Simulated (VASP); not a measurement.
# MnRu (P-6m2) in VASP: notebook

Runs on MnRu. Level: PBEsol. Tasks: single point.

All numbers are computed with VASP 6.6.1; they aren't measurements. Logs are shortened: lines on timing, memory, paths and dates and some standing lists are left out, and cuts for length are marked.

## 1. The cell of the first run

Symmetry: P-6m2, No. 187, hexagonal system. Conventional cell: a = 2.331 Å, b = 2.331 Å, c = 3.610 Å, α = 90.00°, β = 90.00°, γ = 120.00°. Mn (site symmetry -6m2) has 6 Ru at 2.25 Å and 6 Mn at 2.33 Å as nearest neighbours. Ru (site symmetry -6m2) is surrounded by 6 Mn at 2.25 Å and 6 Ru at 2.33 Å.

The cell comes from a database or a generator and needn't be the stable form of this composition.

## 2. Single point, PBEsol (volume scaled by 0.7, no spin polarisation, PAW files)

INCAR reads:

```
ALGO = Normal
EDIFF = 1E-7
ENCUT = 520
GGA = PS
ISIF = 2
ISMEAR = -1
LASPH = True
LCHARG = False
LREAL = False
LWAVE = False
NBANDS = 20
NELM = 100
PREC = Accurate
SIGMA = 0.05
```

KPOINTS reads:

```
k-points
0
Gamma
  13 13 7
```

POSCAR reads:

```
MnRu
1.0
    2.3309425822      0.0000000000      0.0000000000
   -1.1654712911      2.0186554909      0.0000000000
    0.0000000000      0.0000000000      3.6097800676
Mn Ru
1 1
Direct
    0.6666666667      0.3333333333      0.5000000000
    0.3333333333      0.6666666667      0.0000000000
```

Potentials or basis: VASP PAW PBE potentials, release 64 (Mn_pv, Ru_pv).

Launch:

```sh
> cat potpaw_PBE.64/Mn_pv/POTCAR potpaw_PBE.64/Ru_pv/POTCAR > POTCAR
> mpirun -np 1 vasp_std > vasp.out
```

OUTCAR:

```text
EDIFF = 1E-7
   ENCUT = 520
   GGA = PS
   ISIF = 2
   ISMEAR = -1
   LASPH = True
   LREAL = False
   NELM = 100
   PREC = Accurate

 ion  position               nearest neighbor table
   1  0.667  0.333  0.500-   2 2.25   2 2.25   2 2.25   2 2.25   2 2.25   2 2.25   2 3.24   2 3.24
                             2 3.24   2 3.24   2 3.24   2 3.24
   2  0.333  0.667  0.000-   1 2.25   1 2.25   1 2.25   1 2.25   1 2.25   1 2.25   1 3.24   1 3.24
                             1 3.24   1 3.24   1 3.24   1 3.24

  LATTYP: Found a hexagonal cell.
 ALAT       =     2.3309425822
 C/A-ratio  =     1.5486353440

  Lattice vectors:

 A1 = (   2.3309425822,   0.0000000000,   0.0000000000)
 A2 = (  -1.1654712911,   2.0186554909,   0.0000000000)
 A3 = (   0.0000000000,   0.0000000000,   3.6097800676)

Analysis of symmetry for initial positions (statically):
=====================================================================
 Subroutine PRICEL returns:
 Original cell was already a primitive cell.

 Routine SETGRP: Setting up the symmetry group for a
 hexagonal supercell.

 Subroutine GETGRP returns: Found 12 space group operations
 (whereof 12 operations were pure point group operations)
 out of a pool of 24 trial point group operations.

The static configuration has the point symmetry D_3h.

Analysis of symmetry for dynamics (positions and initial velocities):
=====================================================================
 Subroutine PRICEL returns:
 Original cell was already a primitive cell.

 Routine SETGRP: Setting up the symmetry group for a
 hexagonal supercell.

 Subroutine GETGRP returns: Found 12 space group operations
 (whereof 12 operations were pure point group operations)
 out of a pool of 24 trial point group operations.

The dynamic configuration has the point symmetry D_3h.

 Subroutine INISYM returns: Found 12 space group operations
 (whereof 12 operations are pure point group operations),
 and found     1 'primitive' translations

----------------------------------------------------------------------------------------

                                     Primitive cell

  volume of cell :      16.9854

  direct lattice vectors                    reciprocal lattice vectors
     2.330942582  0.000000000  0.000000000     0.429010997  0.247689614  0.000000000
    -1.165471291  2.018655491  0.000000000     0.000000000  0.495379229  0.000000000
     0.000000000  0.000000000  3.609780068     0.000000000  0.000000000  0.277025187

  length of vectors
     2.330942582  2.330942582  3.609780068     0.495379229  0.495379229  0.277025187
[... 75 lines left out ...]
   ISPIN  =      1    spin polarized calculation?
   LNONCOLLINEAR =      F non collinear calculations
   LSORBIT =      F    spin-orbit coupling
   LASPH  =      T    aspherical Exc in radial PAW
   ENCUT  =  520.0 eV  38.22 Ry    6.18 a.u.   4.33  4.33  6.71*2*pi/ulx,y,z
   NELM   =    100;   NELMIN=  2; NELMDL= -5     # of ELM steps
   EDIFF  = 0.1E-06   stopping-criterion for ELM
   LREAL  =      F    real-space projection
   EDIFFG = 0.1E-05   stopping-criterion for IOM
   NSW    =      0    number of steps for IOM
   IBRION =     -1    ionic relax: 0-MD 1-quasi-New 2-CG
   NFREE  =      0    steps in history (QN), initial steepest desc. (CG)
   ISIF   =      2    stress and relaxation
   ISYM   =      2    0-nonsym 1-usesym 2-fastsym
   POTIM  = 0.5000    time-step for ionic-motion
   TEBEG  =    0.0;   TEEND  =   0.0 temperature during run
   PSTRESS=    0.0 pullay stress
   NELECT =      27.0000    total number of electrons
   NUPDOWN=      -1.0000    fix difference up-down
   EMIN   =  10.00;   EMAX   =-10.00  energy-range for DOS
   EFERMI =   0.00;   METHOD = LEGACY
   ISMEAR =    -1;   SIGMA  =   0.05  broadening in eV -4-tet -1-fermi 0-gaus
   EFERMI_NEDOS =   21; number of points for ismear=-14 and -15
   IALGO  =     38    algorithm
   IMIX   =      4    mixing-type and parameters
     AMIX     =   0.40;   BMIX     =  1.00
     AMIX_MAG =   1.60;   BMIX_MAG =  1.00
  volume/ion in A,a.u.               =       8.49        57.31
  Fermi-wavevector in a.u.,A,eV,Ry     =   1.910606  3.610523 49.666940  3.650417
  Thomas-Fermi vector in A             =   2.947403
   LORBIT       =      0    0 simple, 1 ext, 2 COOP (PROOUT), +10 PAW based schemes
   GGA     = PS    functional components
   LHFCALC =     F    Hartree Fock is set to
   AEXX    =    0.0000 exact exchange contribution
   IVDW    =     0    specifies the selected vdW correction
   LEPSILON=     F    determine dielectric tensor
   LRPA    =     F    only Hartree local field effects (RPA)
 non-spin polarized calculation
  energy-cutoff  :      520.00
  volume of cell :       16.99
 maximum number of plane-waves:       488
 NGX is ok and might be reduce to    18
   NGX =  9   NGY =  9   NGZ = 13

 number of electron      26.9999996 magnetization

 Free energy of the ion-electron system (eV)
  ---------------------------------------------------
  ext. energy  EPLUGINS =         0.00000000
  ---------------------------------------------------
  free energy    TOTEN  =       -15.99699385 eV

  energy without entropy =      -15.98711497  energy(sigma->0) =      -15.99205441

 E-fermi :  18.5527     XC(G=0): -16.5608

 val. band max:       18.5205374817   @ k =   0.1538   0.0000   0.2857
 cond. band min:      18.5546457292   @ k =   0.1538   0.0769   0.0000
 fundamental gap:      0.0341082474
 Fermi energy:        18.5526522001

 k-point     1 :       0.0000    0.0000    0.0000
  band No.  band energies     occupation
      1     -30.1105      2.00000
      2     -28.8661      2.00000
      3     -28.8661      2.00000
      4     -24.9240      2.00000
      5     -23.8017      2.00000
      6     -23.8017      2.00000
[... 541 lines left out ...]
     19      28.7164      0.00000
     20      35.0708      0.00000

 [... further k-points ...]
[... 5 lines left out ...]
  --------------------------------------------------------------------------------------
  -------------------------------------------------------------------------------------
  Total       25.4655495     25.4655495     26.1041939      0.0000000      0.0000000     -0.0000000
  in kB     2402.0890752   2402.0890751   2462.3304979      0.0000000      0.0000000     -0.0000000
  external PRESSURE =    2422.1695494 kB  Pullay stress =       0.0000000 kB

 VOLUME and BASIS-vectors are now :
 -----------------------------------------------------------------------------
  energy-cutoff  :      520.00
  volume of cell :       16.99
      direct lattice vectors                 reciprocal lattice vectors
     2.330942582  0.000000000  0.000000000     0.429010997  0.247689614  0.000000000
    -1.165471291  2.018655491  0.000000000     0.000000000  0.495379229  0.000000000
     0.000000000  0.000000000  3.609780068     0.000000000  0.000000000  0.277025187

 POSITION                                       TOTAL-FORCE (eV/Angst)
 -----------------------------------------------------------------------------------
      1.16547      0.67289      1.80489        -0.000000      0.000000      0.000000
     -0.00000      1.34577      0.00000         0.000000     -0.000000      0.000000
 -----------------------------------------------------------------------------------
    total drift:                               -0.000000      0.000000     -0.000000

  FREE ENERGIE OF THE ION-ELECTRON SYSTEM (eV)
  ---------------------------------------------------
  free  energy   TOTEN  =       -15.9969938512 eV

  energy  without entropy=      -15.9871149661  energy(sigma->0) =      -15.99205441
```

Run time: 18 s. Hardware: 1 thread of Intel Xeon Platinum 8488C (Sapphire Rapids), shared host; peak memory 0.15 GiB.

Results:

```
Free energy            : -15.9970 eV
Pressure               : 242.2 GPa
Band gap on the k mesh : none (metal or under the smearing width)
```

Stress tensor (GPa, compression positive):
```
240.21   0.00   0.00
  0.00 240.21   0.00
  0.00   0.00 246.23
```

Caveat: the cell as given lies far from equilibrium; so large a pressure means that the cell lies far from this level's equilibrium, or that cutoff or potentials fall short; the potentials were made for another functional, which shifts forces and pressure. Spin polarisation is off, so any magnetic state and its effect on volume and gap are missing.

## 3. Single point, PBEsol (volume scaled by 0.76, no spin polarisation, PAW files)

INCAR reads:

```
SYSTEM = MnRu
PREC     = Accurate       ! precision mode
ENCUT    = 520            ! plane-wave cutoff, eV
EDIFF    = 1E-6           ! SCF threshold, eV
ISMEAR   = -1             ! smearing method
SIGMA    = 0.05           ! smearing width, eV
LREAL    = .FALSE.        ! projectors in reciprocal space
LASPH    = .TRUE.         ! aspherical terms in the spheres
NELM     = 60             ! most SCF steps
ALGO     = Normal         ! electronic algorithm
ISIF     = 2              ! what is computed and relaxed
LWAVE    = .FALSE.        ! write WAVECAR
LCHARG   = .FALSE.        ! write CHGCAR
GGA      = PS             ! functional
NBANDS   = 20             ! bands
```

KPOINTS reads:

```
regular mesh
0
G
  13 13 7
  0 0 0
```

POSCAR reads:

```
MnRu
1.0
    2.3957238689      0.0000000000      0.0000000000
   -1.1978619344      2.0747577309      0.0000000000
    0.0000000000      0.0000000000      3.7101026578
Mn Ru
1 1
Direct
    0.6666666667      0.3333333333      0.5000000000
    0.3333333333      0.6666666667      0.0000000000
```

Potentials or basis: VASP PAW PBE potentials, release 64 (Mn_pv, Ru_pv).

Launch:

```sh
> cat potpaw_PBE.64/Mn_pv/POTCAR potpaw_PBE.64/Ru_pv/POTCAR > POTCAR
> mpirun -np 1 vasp_std > vasp.out
```

Wall time 19 s (1 thread of Intel Xeon Platinum 8488C (Sapphire Rapids), shared host); peak memory 0.15 GiB.

It converged, with:

```
Free energy            : -17.7710 eV
Pressure               : 153.3 GPa
Band gap on the k mesh : none (metal or under the smearing width)
```

Stress tensor (GPa, compression positive):
```
151.81   0.00   0.00
  0.00 151.81   0.00
  0.00   0.00 156.36
```

Levels at points of the mesh, in eV from the Fermi level:
| k point | band 10 | band 11 | band 12 | band 13 | band 14 | band 15 | band 16 | band 17 |
| --- | --- | --- | --- | --- | --- | --- | --- | --- |
| (0.00, 0.00, 0.00) | -3.55 | -1.89 | -1.19 | -1.19 | -1.15 | -1.15 | 2.11 | 2.11 |

Caveat: the cell as given lies far from equilibrium; so large a pressure means that the cell lies far from this level's equilibrium, or that cutoff or potentials fall short; the potentials were made for another functional, which shifts forces and pressure. Spin polarisation is off, so any magnetic state and its effect on volume and gap are missing.

## 4. Single point, PBEsol (volume scaled by 0.82, no spin polarisation, PAW files)

INCAR reads:

```
PREC = Accurate
ENCUT = 520
EDIFF = 1E-6
ISMEAR = -1
SIGMA = 0.05
LREAL = F
LASPH = T
NELM = 60
ALGO = Normal
ISIF = 2
LWAVE = F
LCHARG = F
GGA = PS
NBANDS = 20
```

KPOINTS reads:

```
regular mesh
0
Gamma
  13 13 7
```

POSCAR reads:

```
MnRu
1.0
    2.4571792914      0.0000000000      0.0000000000
   -1.2285896457      2.1279796880      0.0000000000
    0.0000000000      0.0000000000      3.8052746972
Mn Ru
1 1
Direct
    0.6666666667      0.3333333333      0.5000000000
    0.3333333333      0.6666666667      0.0000000000
```

Potentials or basis: VASP PAW PBE potentials, release 64 (Mn_pv, Ru_pv).

Launch:

```sh
> cat potpaw_PBE.64/Mn_pv/POTCAR potpaw_PBE.64/Ru_pv/POTCAR > POTCAR
> mpirun -np 1 vasp_std > vasp.out
```

OUTCAR:

```text
PREC = Accurate
   ENCUT = 520
   EDIFF = 1E-6
   ISMEAR = -1
   LREAL = F
   LASPH = T
   NELM = 60
   ISIF = 2
   GGA = PS

 ion  position               nearest neighbor table
   1  0.667  0.333  0.500-   2 2.37   2 2.37   2 2.37   2 2.37   2 2.37   2 2.37
   2  0.333  0.667  0.000-   1 2.37   1 2.37   1 2.37   1 2.37   1 2.37   1 2.37

  LATTYP: Found a hexagonal cell.
 ALAT       =     2.4571792914
 C/A-ratio  =     1.5486353440

  Lattice vectors:

 A1 = (   2.4571792914,   0.0000000000,   0.0000000000)
[... 187 lines left out ...]
      2     -32.2998      2.00000
      3     -32.2998      2.00000
      4     -27.9692      2.00000
      5     -27.1630      2.00000
      6     -27.1630      2.00000
[... 541 lines left out ...]
     19      25.4529      0.00000
     20      29.2670      0.00000

 [... further k-points ...]
[... 5 lines left out ...]
  --------------------------------------------------------------------------------------
  -------------------------------------------------------------------------------------
  Total       11.2241613     11.2241613     11.6644105      0.0000000     -0.0000000      0.0000000
  in kB      903.8037557    903.8037557    939.2539685      0.0000000     -0.0000000      0.0000000
  external PRESSURE =     915.6204933 kB  Pullay stress =       0.0000000 kB

 VOLUME and BASIS-vectors are now :
 -----------------------------------------------------------------------------
  energy-cutoff  :      520.00
  volume of cell :       19.90
      direct lattice vectors                 reciprocal lattice vectors
     2.457179291  0.000000000  0.000000000     0.406970710  0.234964649  0.000000000
    -1.228589646  2.127979688  0.000000000     0.000000000  0.469929298  0.000000000
     0.000000000  0.000000000  3.805274697     0.000000000  0.000000000  0.262793117

 POSITION                                       TOTAL-FORCE (eV/Angst)
 -----------------------------------------------------------------------------------
      1.22859      0.70933      1.90264         0.000000      0.000000      0.000000
     -0.00000      1.41865      0.00000         0.000000     -0.000000      0.000000
 -----------------------------------------------------------------------------------
    total drift:                                0.000000     -0.000000     -0.000000

  FREE ENERGIE OF THE ION-ELECTRON SYSTEM (eV)
  ---------------------------------------------------
  free  energy   TOTEN  =       -18.8683574878 eV

  energy  without entropy=      -18.8568487995  energy(sigma->0) =      -18.86260314
```

OSZICAR:

```text
N       E                     dE             d eps       ncg     rms          rms(c)
DAV:   1     0.269288484794E+03    0.26929E+03   -0.16033E+04  3368   0.176E+03
DAV:   2    -0.133010071301E+02   -0.28259E+03   -0.27320E+03  3396   0.475E+02
DAV:   3    -0.211238521513E+02   -0.78228E+01   -0.77683E+01  3672   0.921E+01
DAV:   4    -0.211977233136E+02   -0.73871E-01   -0.73712E-01  4256   0.863E+00
DAV:   5    -0.211988103825E+02   -0.10871E-02   -0.10851E-02  3512   0.106E+00    0.299E+01
DAV:   6    -0.232896340080E+02   -0.20908E+01   -0.46177E+01  3692   0.636E+01    0.261E+01
DAV:   7    -0.195946960337E+02    0.36949E+01   -0.56753E+01  3700   0.580E+01    0.104E+01
DAV:   8    -0.189012303567E+02    0.69347E+00   -0.24365E+00  3796   0.147E+01    0.228E+00
DAV:   9    -0.188715894819E+02    0.29641E-01   -0.11872E-01  3780   0.286E+00    0.805E-01
DAV:  10    -0.188690617542E+02    0.25277E-02   -0.44786E-03  3528   0.711E-01    0.330E-01
DAV:  11    -0.188683860293E+02    0.67572E-03   -0.34057E-03  3768   0.498E-01    0.718E-02
DAV:  12    -0.188683640535E+02    0.21976E-04   -0.39340E-04  3692   0.186E-01    0.295E-02
DAV:  13    -0.188683586324E+02    0.54211E-05   -0.37447E-05  3644   0.520E-02    0.785E-03
DAV:  14    -0.188683573506E+02    0.12819E-05   -0.15913E-06  2020   0.144E-02    0.470E-03
DAV:  15    -0.188683574878E+02   -0.13718E-06   -0.63203E-07  1768   0.821E-03
   1 F= -.18868357E+02 E0= -.18862603E+02  d E =-.115087E-01
```

stdout:

```text
POSCAR found type information on POSCAR MnRu
 POSCAR found :  2 types and       2 ions
 scaLAPACK will be used
 -----------------------------------------------------------------------------
|                                                                             |
|                                                                             |
|     You enforced a specific xc type in the INCAR file but a different       |
|     I HOPE YOU KNOW WHAT YOU ARE DOING!                                     |
|                                                                             |
 -----------------------------------------------------------------------------

 LDA part: xc-table for (Slater+PW92), standard interpolation
 POSCAR, INCAR and KPOINTS ok, starting setup
 FFT: planning ... GRIDC
 FFT: planning ... GRID_SOFT
 FFT: planning ... GRID
 WAVECAR not read
 entering main loop
```

It took 22 s on 1 thread of Intel Xeon Platinum 8488C (Sapphire Rapids), shared host; peak memory 0.15 GiB.

Results:

| Quantity | Value |
| --- | --- |
| Free energy | -18.8684 eV |
| Pressure | 91.6 GPa |
| Band gap on the k mesh | none (metal or under the smearing width) |

Levels at points of the mesh, in eV from the Fermi level:
| k point | band 9 | band 10 | band 11 | band 12 | band 13 | band 14 | band 15 | band 16 | band 17 | band 18 |
| --- | --- | --- | --- | --- | --- | --- | --- | --- | --- | --- |
| (0.00, 0.00, 0.00) | -3.17 | -3.17 | -1.66 | -1.05 | -1.05 | -1.01 | -1.01 | 1.92 | 1.92 | 1.93 |

Caveat: the cell as given lies far from equilibrium; so large a pressure means that the cell lies far from this level's equilibrium, or that cutoff or potentials fall short; the potentials were made for another functional, which shifts forces and pressure.

## 5. Summary

| cell | gap on the mesh (eV) | pressure (GPa) |
| --- | --- | --- |
| volume scaled by 0.7, no spin polarisation, PAW files | none | 242.2 |
| volume scaled by 0.76, no spin polarisation, PAW files | none | 153.3 |
| volume scaled by 0.82, no spin polarisation, PAW files | none | 91.6 |

Alike in all rows: task single point; level PBEsol; potentials or basis VASP PAW PBE potentials, release 64 (Mn_pv, Ru_pv); no spin polarisation; k mesh 13 × 13 × 7; cutoff (eV) 520; smearing fermi-dirac 0.05 eV.

Caveats: the cell as given lies far from equilibrium; so large a pressure means that the cell lies far from this level's equilibrium, or that cutoff or potentials fall short; the potentials were made for another functional, which shifts forces and pressure.

Total energies depend on the potentials used, so only differences within one code and one set of settings carry meaning.
